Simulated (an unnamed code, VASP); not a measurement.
# Cross-check of VGe3 between VASP and the unnamed code

Aim: how closely do two programs agree when they are given the same cell, functional and k mesh?

Main program and level: unnamed code; plane waves, with VASP 6.6.1 beside it; single point at PBE and single point at r2SCAN with rVV10.

The database entry behind the starting cell is an old determination (1944), so it need not match the best structure at ambient conditions.

### Step 1. Set-up

The structure is cubic, space group Pm-3n (No. 223). Conventional cell: a = 4.768 Å, b = 4.768 Å, c = 4.768 Å, α = 90.00°, β = 90.00°, γ = 90.00°. Nearest to Ge lie 2 Ge at 2.38 Å and 4 V at 2.67 Å. Nearest to V lie 12 Ge at 2.67 Å. Farther neighbours are not listed.

### Step 2. The unnamed code: single point, PBE

The unnamed code runs on its default PAW (the set named soft_2) files.

A single point gives forces, pressure and levels at one fixed geometry, so differences don't come from the geometry; what else differs is listed under the comparison.

input.yaml

```yaml
crystal:
  lattice:
    - [4.768, 0.0, 0.0]
    - [0.0, 4.768, 0.0]
    - [0.0, 0.0, 4.768]
  atoms:
    - { symbol: Ge, position: [0.0, 0.5, 0.25] }
    - { symbol: Ge, position: [0.0, 0.5, 0.75] }
    - { symbol: Ge, position: [0.5, 0.25, 0.0] }
    - { symbol: Ge, position: [0.75, 0.0, 0.5] }
    - { symbol: Ge, position: [0.5, 0.75, 0.0] }
    - { symbol: Ge, position: [0.25, 0.0, 0.5] }
    - { symbol: V, position: [0.5, 0.5, 0.5], spin: 2.0 }
    - { symbol: V, position: [0.0, 0.0, 0.0], spin: 2.0 }
hamiltonian:
  xc: pbe
  pseudopotentials: { kind: paw }
magnetization:
  spin_polarized: true
kpoints:
  mp_grid: { grid: [6, 6, 6] }
scf:
  occupations: { method: fermi_dirac, width: 0.05 }
  n_extra_bands: 10
output:
  forces: true
  stress: true
  eigenvalues: true
```

Launch:

```console
dft run input.yaml --threads 4 --pin off --max-ram 9216MiB --backend cpu --events-out ev --progress --plain --runs-dir out
```

Numbers of over 12 decimals in the logs are rounded to 6 here.

The log of the run:

```text
Warning: the band count 65 (scf.n_extra_bands) hosts the net moment |M| = 4.0000 μB (N_el = 110) but caps the reachable moment at 2·n_bands − N_el = 20.0000 μB, below the 69 bands that the automatic rule leaves for it — a moment growing past the seed, or the majority channel's smearing tail, pins there with fewer empty majority states than that count leaves; raise or omit scf.n_extra_bands unless the cap is intended
scf.n_extra_bands = 10 over 55 filled bands (N_el = 110.0): the run solves 65 bands
Engine: dft, x86_64-unknown-linux-gnu
Pseudopotentials: kind: paw
Pseudopotential: Ge, paw, valence charge 14, recommended cutoff 420 eV (normal), Ge.paw
Pseudopotential: V, paw, valence charge 13, recommended cutoff 420 eV (normal), V.paw
Functional definition: PBE
  parameter kappa = 0.804
  parameter beta = 0.066725
  exchange = pbe_x(kappa = kappa, mu = beta*pi^2/3)
  correlation = pbe_c(beta = beta)
Crystal: 8 atoms, lattice volume = 108.395 Å³
Basis set: ecut = 420 eV, 2103 PW (Γ), exchange–correlation on 64×64×64 points (8 copies of the dense FFT grid, shifted against one another)
Bands: 65, of which v1, the nominal top of the filled ones, is band 55 counted from 1 (54 counted from 0)
Symmetry: 48 space group operations
Space group: Pm-3n (ITA 223), of the structure as read, at distance tolerance 4.8e-5 Å
Magnetic group: BNS 223.104 (UNI 1606), of the structure as read, at distance tolerance 4.8e-5 Å
k-points: 20 of 216
Non-local potential: Ge, projectors of the file, l = 0: 2, l = 1: 2, l = 2: 3, l = 3: 1
Non-local potential: V, projectors of the file, l = 0: 3, l = 1: 2, l = 2: 3, l = 3: 1
PAW form: soft (Blöchl's): semilocal exchange-correlation on the pseudo side does not see the compensation charge
PAW one-centre angular grid: Ge, 590 points (default); XC on 64 Gauss nodes
PAW one-centre angular grid: V, 590 points (default); XC on 64 Gauss nodes
Initial density: superposition of atomic densities (chi_scale 0.1, normalization cell)
Starting moments: Σ|m| = 4 μB on 2 of 8 sites
Initial wavefunctions: pseudopotential atomic-orbital guess
Functional: x = pbe(κ = 0.804, μ = 0.219515), c = pbe(β = 0.066725)
iter 1 solved again at ethr=1.06e-3 eV; its pass at ethr=3.10e-3 eV (dr2=1.17e0 eV) is discarded
SCF iter   1: F=—  HF=-31590.671452 eV  |F-HF|=—  |Δ(HF+E_count)|=         —  Δρ=4.70e-2 (↑4.70e-2 ↓2.79e-2)  dr2=1.17e0  dr2_m=1.14e0  M=2.279 μB ∫|m|=2.484 μB  β_m=0.30  ethr=1.06e-3  ⟨swp⟩=1.0  Hψ=11458  notcnv=0
Mixer restart at iter 1: flushing history
preconditioner: auto → Kerker (q_TF=auto, 2.735 Å⁻¹)  [metal: Δε(μ)=0.016 eV  Ē_g=19.651 eV  σ=0.050 eV  W_gap=0.08  n_scr=32 (ndim 8)  ℏωp=34.6 eV  f_vac=0.000  D(μ)=4.85/eV (n_scr^D=32)]
spin=Collinear: Kerker preconditioning applied to the charge; magnetization (m = ρ↑ − ρ↓) channel mixes plain (no charge-response kernel on spin).
SCF iter   2: F=—  HF=-31590.156477 eV  |F-HF|=—  |Δ(HF+E_count)|=   5.15e-1  Δρ=2.38e-2 (↑2.38e-2 ↓2.20e-2)  dr2=6.28e-1  dr2_m=3.66e-1  M=2.503 μB ∫|m|=2.771 μB  β_m=0.48  ethr=1.06e-3  ⟨swp⟩=2.0  Hψ=3208  notcnv=0
SCF iter   3: F=—  HF=-31591.026153 eV  |F-HF|=—  |Δ(HF+E_count)|=   8.70e-1  Δρ=1.33e-2 (↑8.70e-3 ↓1.33e-2)  dr2=6.75e-1  dr2_m=3.70e-2  M=2.572 μB ∫|m|=2.924 μB  β_m=0.74  ethr=5.71e-4  ⟨swp⟩=2.1  Hψ=3362  notcnv=0  defer=8
SCF iter   4: F=—  HF=-31591.201168 eV  |F-HF|=—  |Δ(HF+E_count)|=   1.75e-1  Δρ=4.77e-3 (↑4.77e-3 ↓3.69e-3)  dr2=4.95e-2  dr2_m=5.23e-4  M=2.495 μB ∫|m|=2.830 μB  β_m=0.79  ethr=5.71e-4  ⟨swp⟩=3.0  Hψ=4479  notcnv=0  defer=63
SCF iter   5: F=—  HF=-31591.279379 eV  |F-HF|=—  |Δ(HF+E_count)|=   7.82e-2  Δρ=2.24e-3 (↑2.24e-3 ↓1.75e-3)  dr2=1.32e-2  dr2_m=9.80e-5  M=2.560 μB ∫|m|=2.877 μB  β_m=0.89  ethr=4.50e-5  ⟨swp⟩=2.0  Hψ=5187  notcnv=0  defer=69
SCF iter   6: F=—  HF=-31591.290061 eV  |F-HF|=—  |Δ(HF+E_count)|=   1.07e-2  Δρ=1.05e-3 (↑1.05e-3 ↓8.61e-4)  dr2=4.27e-3  dr2_m=1.82e-5  M=2.593 μB ∫|m|=2.900 μB  β_m=0.78  ethr=1.20e-5  ⟨swp⟩=2.0  Hψ=5036  notcnv=0  defer=69
SCF iter   7: F=—  HF=-31591.290353 eV  |F-HF|=—  |Δ(HF+E_count)|=   2.92e-4  Δρ=1.22e-4 (↑1.13e-4 ↓1.22e-4)  dr2=4.60e-5  dr2_m=1.30e-6  M=2.601 μB ∫|m|=2.909 μB  β_m=0.89  ethr=3.88e-6  ⟨swp⟩=2.0  Hψ=4665  notcnv=0  defer=69
SCF iter   8: F=—  HF=-31591.290361 eV  |F-HF|=—  |Δ(HF+E_count)|=   7.84e-6  Δρ=4.18e-5 (↑2.54e-5 ↓4.18e-5)  dr2=6.34e-6  dr2_m=2.79e-7  M=2.601 μB ∫|m|=2.908 μB  β_m=0.94  ethr=4.18e-8  ⟨swp⟩=2.0  Hψ=4839  notcnv=0  defer=69
SCF iter   9: F=—  HF=-31591.290364 eV  |F-HF|=—  |Δ(HF+E_count)|=   3.27e-6  Δρ=4.30e-6 (↑4.30e-6 ↓4.11e-6)  dr2=5.98e-8  dr2_m=1.40e-9  M=2.602 μB ∫|m|=2.908 μB  β_m=0.97  ethr=5.77e-9  ⟨swp⟩=2.0  Hψ=3318  notcnv=0  defer=69
SCF iter  10: F=—  HF=-31591.290364 eV  |F-HF|=—  |Δ(HF+E_count)|=   6.27e-8  Δρ=3.85e-6 (↑3.85e-6 ↓2.69e-6)  dr2=6.47e-8  dr2_m=4.13e-10  M=2.602 μB ∫|m|=2.908 μB  β_m=0.97  ethr=5.43e-11  ⟨swp⟩=2.0  Hψ=4729  notcnv=0  defer=69
SCF iter  11: F=-31591.290364 eV  HF=-31591.290364 eV  |F-HF|=1.14e-8  |Δ(HF+E_count)|=   9.24e-9  Δρ=1.62e-6 (↑1.62e-6 ↓1.32e-6)  dr2=1.15e-8  dr2_m=3.17e-11  M=2.602 μB ∫|m|=2.908 μB  ethr=5.43e-11  ⟨swp⟩=5.7  Hψ=9188  notcnv=0
SCF 1 converged in 11 iterations: F = -31591.290364 eV  dr2 = 1.15e-8
  greatest PAW one-centre occupation: 0.999 electrons in one spin orbital (limit 2), on the V atom at site 7 (counted from 0), in its partial waves of l = 0
SCF converged after 11 iterations
Magnetization: 2.6017 μB (56.3008 up, 53.6992 down)
Absolute magnetization: 2.9008 μB (∫|ρ↑−ρ↓|, with the PAW one-centre terms)
Spin contamination: 0.0901 ħ² per cell (⟨S²⟩ above its minimum at these occupations)
Per-site moments (μB) at R_I (Å): [(-0.00708888, 0.983400), (-0.00708888, 0.983400), (-0.00708888, 0.983400), (-0.00708888, 0.983400), (-0.00708888, 0.983400), (-0.00708888, 0.983400), (1.115367, 1.099475), (1.115367, 1.099475)]
Free energy (F): -31591.290364 eV
Harris-Foulkes:  -31591.290364 eV  (|F-HF|=1.14e-8)
Internal energy: -31591.250570 eV  (E = F + TS)
E sigma→0 (E₀):  -31591.270467 eV
Entropy (-TS):   -0.039794 eV (-4.974 meV/atom)
Fermi energy:    16.880106 eV
--- Per-component energies (eV) ---
  E_band       = -521.597312
  E_kinetic    = 1371.439474
  E_local      = -12979.598801  (includes V_loc(G=0)·N_el)
  E_nonlocal   = 2425.673190
  E_hartree    = 5835.417858
  E_xc         = -729.197941
  E_vxc        = -738.459441  (∫ρ·V_xc dr)
  E_paw        = -14345.013601  (= ΣΔE_a)
  E_vpaw       = -2271.494145  (= ΣTr[D̂ρ^β])
  E_aug_tail   = 0.002677  (compensation charges beyond the density's cutoff)
  E_ewald      = -13169.973426
  E_smearing   = -0.039794  (= −TS)
  E_closure    = 0.000000  (closes the sum)
  Σ components = -31591.290364   (vs F -31591.290364, Δ=0.00e0)
--- Forces (eV/Å), atoms counted from 1 ---
  atom   1  Ge     0.00000000     0.00000000     0.00000000
  atom   2  Ge     0.00000000     0.00000000     0.00000000
  atom   3  Ge     0.00000000    -0.00000000     0.00000000
  atom   4  Ge     0.00000000    -0.00000000     0.00000000
  atom   5  Ge    -0.00000000     0.00000000     0.00000000
  atom   6  Ge     0.00000000     0.00000000    -0.00000000
  atom   7  V      0.00000000    -0.00000000     0.00000000
  atom   8  V     -0.00000000     0.00000000     0.00000000
  max |Σ_I F_I| component: 5.78e-17 eV/Å
--- Stress (GPa, compression-positive) ---
       28.791590      -0.000000       0.000000
        0.000000      28.791590      -0.000000
        0.000000       0.000000      28.791590
  P = ⅓ Tr σ = 28.7916 GPa (287.916 kbar)
--- Band table (eV; the first three rows and the last of 40) ---
  k-point 0 ↑: bands = [... 51 lower, 14.4218, 14.4218, 15.8939, 15.8939, 15.8939, 17.6504, 17.6504, 17.6504, ... 6 higher]
  k-point 1 ↑: bands = [... 51 lower, 15.4512, 15.7091, 15.7129, 15.9890, 15.9890, 16.2885, 17.4653, 17.4653, ... 6 higher]
  k-point 2 ↑: bands = [... 51 lower, 15.2347, 16.1613, 16.1613, 16.7396, 16.7396, 17.2195, 17.2195, 17.3743, ... 6 higher]
  k-point 19 ↓: bands = [... 51 lower, 16.9757, 16.9757, 16.9757, 16.9757, 16.9757, 19.0432, 19.0432, 19.0432, ... 6 higher]
```

Elapsed: 4 s, on 4 threads of Intel Xeon Gold 6455B (Sapphire Rapids), shared host; peak memory 0.71 GiB; 14 s of CPU time.

The run ends at a pressure of 28.79 GPa.

### Step 3. VASP: single point, PBE

The same cell, functional, mesh and smearing now go to VASP, with its own data sets and cutoff.

Lines of VASP's logs that name or quote its potential files are left out.

INCAR

```
SYSTEM = VGe3
PREC = Accurate
ENCUT = 410
EDIFF = 1E-06
NELM = 100
ISMEAR = -1
SIGMA = 0.05
LREAL = .FALSE.
ALGO = Normal
GGA = PE
NBANDS = 72
ISPIN = 2
MAGMOM = 0 0 0 0 0 0 2 2
LMAXMIX = 4
LORBIT = 11
LWAVE = .FALSE.
LCHARG = .TRUE.
ISIF = 2
LELF = .TRUE.
LVHAR = .TRUE.
```

POSCAR

```
VGe3
1.0
    4.7680000000      0.0000000000      0.0000000000
    0.0000000000      4.7680000000      0.0000000000
    0.0000000000      0.0000000000      4.7680000000
Ge V
6 2
Direct
    0.0000000000      0.5000000000      0.2500000000
    0.0000000000      0.5000000000      0.7500000000
    0.5000000000      0.2500000000      0.0000000000
    0.7500000000      0.0000000000      0.5000000000
    0.5000000000      0.7500000000      0.0000000000
    0.2500000000      0.0000000000      0.5000000000
    0.5000000000      0.5000000000      0.5000000000
    0.0000000000      0.0000000000      0.0000000000
```

KPOINTS

```
Automatic mesh
0
Gamma
6 6 6
0 0 0
```

The projector-augmented-wave data sets are Ge_d and V_sv (PBE family, release 64).

Launch:

```console
mpirun -np 4 vasp_std
```

The log of the run:

```text
[banner, memory and clock lines left out]
running    4 mpi-ranks, on    1 nodes
 distrk:  each k-point on    4 cores,    1 groups
 distr:  one band on    1 cores,    4 groups

 POSCAR found type information on POSCAR GeV
 POSCAR found :  2 types and       8 ions
 LDA part: xc-table for (Slater+PW92), standard interpolation
 POSCAR, INCAR and KPOINTS ok, starting setup
 FFT: planning ... GRIDC
 FFT: planning ... GRID_SOFT
 FFT: planning ... GRID
 WAVECAR not read
 entering main loop
       N       E                     dE             d eps       ncg     rms          rms(c)
DAV:   1     0.134677555359E+04    0.13468E+04   -0.39019E+04  7464   0.385E+03
DAV:   2     0.215305070295E+03   -0.11315E+04   -0.10753E+04  5848   0.999E+02
DAV:   3    -0.245433338562E+02   -0.23985E+03   -0.23019E+03  5880   0.258E+02
DAV:   4    -0.441434172701E+02   -0.19600E+02   -0.19064E+02  6856   0.797E+01
DAV:   5    -0.446849114433E+02   -0.54149E+00   -0.53989E+00  6400   0.161E+01    0.293E+01
DAV:   6    -0.487696692082E+02   -0.40848E+01   -0.28792E+01  6112   0.266E+01    0.254E+01
DAV:   7    -0.421327070191E+02    0.66370E+01   -0.25974E+01  6088   0.285E+01    0.119E+01
DAV:   8    -0.415824601799E+02    0.55025E+00   -0.19007E+00  6032   0.570E+00    0.483E+00
DAV:   9    -0.415950507783E+02   -0.12591E-01   -0.14395E-01  6472   0.153E+00    0.213E+00
DAV:  10    -0.416107754794E+02   -0.15725E-01   -0.29698E-02  6296   0.717E-01    0.705E-01
DAV:  11    -0.416140863311E+02   -0.33109E-02   -0.74466E-03  6480   0.507E-01    0.150E-01
DAV:  12    -0.416142298830E+02   -0.14355E-03   -0.82325E-04  6336   0.147E-01    0.676E-02
DAV:  13    -0.416142750021E+02   -0.45119E-04   -0.71997E-05  6336   0.426E-02    0.340E-02
DAV:  14    -0.416142840909E+02   -0.90889E-05   -0.65592E-06  5728   0.139E-02    0.143E-02
DAV:  15    -0.416142854002E+02   -0.13092E-05   -0.22842E-06  4912   0.102E-02    0.454E-03
DAV:  16    -0.416142853081E+02    0.92085E-07   -0.31917E-07  3208   0.309E-03
   1 F= -.41614285E+02 E0= -.41593806E+02  d E =-.409579E-01  mag=     2.5786
```

Parts of OUTCAR (step 3):

```text
ion  position               nearest neighbor table
   1  0.000  0.500  0.250-   2 2.38   2 2.38   8 2.67   7 2.67   8 2.67   7 2.67   4 2.92   5 2.92
                             4 2.92   6 2.92   6 2.92   3 2.92   5 2.92   3 2.92
   2  0.000  0.500  0.750-   1 2.38   1 2.38   8 2.67   7 2.67   8 2.67   7 2.67   4 2.92   5 2.92
                             4 2.92   6 2.92   6 2.92   3 2.92   5 2.92   3 2.92
   3  0.500  0.250  0.000-   5 2.38   5 2.38   8 2.67   7 2.67   7 2.67   8 2.67   4 2.92   4 2.92
                             6 2.92   1 2.92   6 2.92   1 2.92   2 2.92   2 2.92
   4  0.750  0.000  0.500-   6 2.38   6 2.38   8 2.67   8 2.67   7 2.67   7 2.67   3 2.92   3 2.92
                             5 2.92   5 2.92   1 2.92   2 2.92   1 2.92   2 2.92
   5  0.500  0.750  0.000-   3 2.38   3 2.38   8 2.67   7 2.67   7 2.67   8 2.67   1 2.92   4 2.92
                             6 2.92   4 2.92   6 2.92   1 2.92   2 2.92   2 2.92
   6  0.250  0.000  0.500-   4 2.38   4 2.38   8 2.67   8 2.67   7 2.67   7 2.67   3 2.92   3 2.92
                             5 2.92   1 2.92   1 2.92   2 2.92   5 2.92   2 2.92
   7  0.500  0.500  0.500-   1 2.67   2 2.67   3 2.67   4 2.67   5 2.67   6 2.67   3 2.67   5 2.67
                             4 2.67   6 2.67   1 2.67   2 2.67
   8  0.000  0.000  0.000-   1 2.67   2 2.67   3 2.67   4 2.67   5 2.67   6 2.67   4 2.67   6 2.67
                             1 2.67   2 2.67   3 2.67   5 2.67

  LATTYP: Found a simple cubic cell.
 ALAT       =     4.7680000000

 Subroutine GETGRP returns: Found 48 space group operations
 (whereof 24 operations were pure point group operations)

The static configuration has the point symmetry T_h .
 The point group associated with its full space group is O_h .

 Found     20 irreducible k-points:

   k-points           NKPTS =     20   k-points in BZ     NKDIM =     20   number of bands    NBANDS=     72

   dimension x,y,z NGX =    32 NGY =   32 NGZ =   32
   dimension x,y,z NGXF=    64 NGYF=   64 NGZF=   64

   ENCUT  =  410.0 eV  30.13 Ry    5.49 a.u.   7.87  7.87  7.87*2*pi/ulx,y,z

   NELECT =     110.0000    total number of electrons

 k-points in reciprocal lattice and weights: Automatic mesh
   0.00000000  0.00000000  0.00000000       0.005
   0.16666667  0.00000000  0.00000000       0.028
   0.33333333  0.00000000  0.00000000       0.028
   0.50000000  0.00000000  0.00000000       0.014
   0.16666667  0.16666667  0.00000000       0.056
   0.33333333  0.16666667  0.00000000       0.111
   0.50000000  0.16666667  0.00000000       0.056
   0.33333333  0.33333333  0.00000000       0.056
   0.50000000  0.33333333  0.00000000       0.056
[...]
0.50000000  0.50000000  0.33333333       0.028
   0.50000000  0.50000000  0.50000000       0.005

 average (electrostatic) potential at core
       1 -68.8338       2 -68.8338       3 -68.8338       4 -68.8338       5 -68.8338
       6 -68.8338       7 -69.4758       8 -69.4758

 E-fermi :  10.6950

 spin component 1
 k-point     1 :       0.0000    0.0000    0.0000
  band No.  band energies     occupation
    ...
     52       8.2355      1.00000
     53       8.2355      1.00000
     54       9.7279      1.00000
     55       9.7279      1.00000
     56       9.7279      1.00000
     57      11.4716      0.00000
     58      11.4716      0.00000
     59      11.4716      0.00000
     60      12.1502      0.00000
     61      12.1502      0.00000
    ...

 k-point     2 :       0.1667    0.0000    0.0000
  band No.  band energies     occupation
    ...
     53       9.5203      1.00000
     54       9.5461      1.00000
     55       9.8225      1.00000
     56       9.8225      1.00000
     57      10.0969      0.99999
     58      11.2894      0.00001
     59      11.2894      0.00001
     60      12.0862      0.00000
     61      12.1200      0.00000
     62      12.3470      0.00000
    ...

 k-point     3 :       0.3333    0.0000    0.0000
  band No.  band energies     occupation
    ...
     52       9.0656      1.00000
     53       9.9922      1.00000
     54       9.9922      1.00000
     55      10.5589      0.93836
     56      10.5589      0.93836
     57      11.0508      0.00081
     58      11.0508      0.00081
     59      11.1717      0.00007
     60      12.0274      0.00000
     61      12.2485      0.00000
    ...

 k-point     4 :       0.5000    0.0000    0.0000
  band No.  band energies     occupation
    ...
     52       8.4556      1.00000
     53      10.3288      0.99934
     54      10.3288      0.99934
     55      10.3751      0.99834
     56      10.3751      0.99834
     57      11.8363      0.00000
     58      11.8363      0.00000
     59      11.8839      0.00000
     60      11.8839      0.00000
     61      12.9036      0.00000
    ...

 k-point     5 :       0.1667    0.1667    0.0000
  band No.  band energies     occupation
    ...
     53       9.8555      1.00000
     54       9.8737      1.00000
     55       9.9774      1.00000
     56       9.9794      1.00000
     57      10.1924      0.99996
     58      10.7221      0.36787
     59      11.1301      0.00017
     60      12.0579      0.00000
     61      12.0841      0.00000
     62      12.6547      0.00000
    ...

 k-point     6 :       0.3333    0.1667    0.0000
  band No.  band energies     occupation
    ...
     51       8.6249      1.00000
     52       8.8225      1.00000
     53       9.6838      1.00000
     54      10.0373      1.00000
     55      10.0818      1.00000
     56      10.7169      0.39237
     57      10.8227      0.07215
     58      11.1873      0.00005
     59      11.6542      0.00000
     60      12.0700      0.00000
    ...

  Total       19.0437841     19.0437841     19.0437841      0.0000000      0.0000000      0.0000000
  in kB      281.4848934    281.4848934    281.4848934      0.0000000      0.0000000      0.0000000
  external PRESSURE =     281.4848934 kB  Pullay stress =       0.0000000 kB

  energy-cutoff  :      410.00
  volume of cell :      108.39
      direct lattice vectors                 reciprocal lattice vectors
     4.768000000  0.000000000  0.000000000     0.209731544  0.000000000  0.000000000
     0.000000000  4.768000000  0.000000000     0.000000000  0.209731544  0.000000000
     0.000000000  0.000000000  4.768000000     0.000000000  0.000000000  0.209731544

 POSITION                                       TOTAL-FORCE (eV/Angst)
 -----------------------------------------------------------------------------------
      0.00000      2.38400      1.19200         0.000000      0.000000      0.000000
      0.00000      2.38400      3.57600        -0.000000      0.000000     -0.000000
      2.38400      1.19200      0.00000         0.000000     -0.000000      0.000000
      3.57600      0.00000      2.38400        -0.000000      0.000000     -0.000000
      2.38400      3.57600      0.00000        -0.000000      0.000000      0.000000
      1.19200      0.00000      2.38400         0.000000     -0.000000     -0.000000
      2.38400      2.38400      2.38400        -0.000000     -0.000000      0.000000
      0.00000      0.00000      0.00000        -0.000000     -0.000000      0.000000
 -----------------------------------------------------------------------------------
    total drift:                                0.000000     -0.000000      0.000000

  FREE ENERGIE OF THE ION-ELECTRON SYSTEM (eV)
  ---------------------------------------------------
  free  energy   TOTEN  =       -41.6142853081 eV

  energy  without entropy=      -41.5733273850  energy(sigma->0) =      -41.59380635

 total charge
# of ion       s       p       d       tot
------------------------------------------
    1        1.175   1.255  10.115  12.546
    2        1.175   1.255  10.115  12.546
    3        1.175   1.255  10.115  12.546
    4        1.175   1.255  10.115  12.546
    5        1.175   1.255  10.115  12.546
    6        1.175   1.255  10.115  12.546
    7        2.238   6.192   3.259  11.689
    8        2.238   6.192   3.259  11.689
--------------------------------------------------
tot         11.530  19.915  67.209  98.653

 magnetization (x)
# of ion       s       p       d       tot
------------------------------------------
    1       -0.012  -0.002   0.007  -0.007
    2       -0.012  -0.002   0.007  -0.007
    3       -0.012  -0.002   0.007  -0.007
    4       -0.012  -0.002   0.007  -0.007
    5       -0.012  -0.002   0.007  -0.007
    6       -0.012  -0.002   0.007  -0.007
    7        0.017   0.022   1.112   1.151
    8        0.017   0.022   1.112   1.151
--------------------------------------------------
tot         -0.040   0.030   2.268   2.258

[... 6 further parts left out ...]
```

With spin, VASP writes an ELF for each channel. At this level the cell is under a pressure of 28.1 GPa, so at these settings it is away from equilibrium.

[end of part 1 of 2]

[Lines on the potential files, build, host, timing and source positions are cut from VASP's logs without a mark.]

[Logs are printed without paths, hosts, clocks, repeated set-up lines and the standing remarks that a program may print on its own settings, such as how far it seeks lower states.]

[Hosts, paths, dates, database ids (printed as entryN), source tags and the programs' standing remarks are cut or masked in the printed files.]
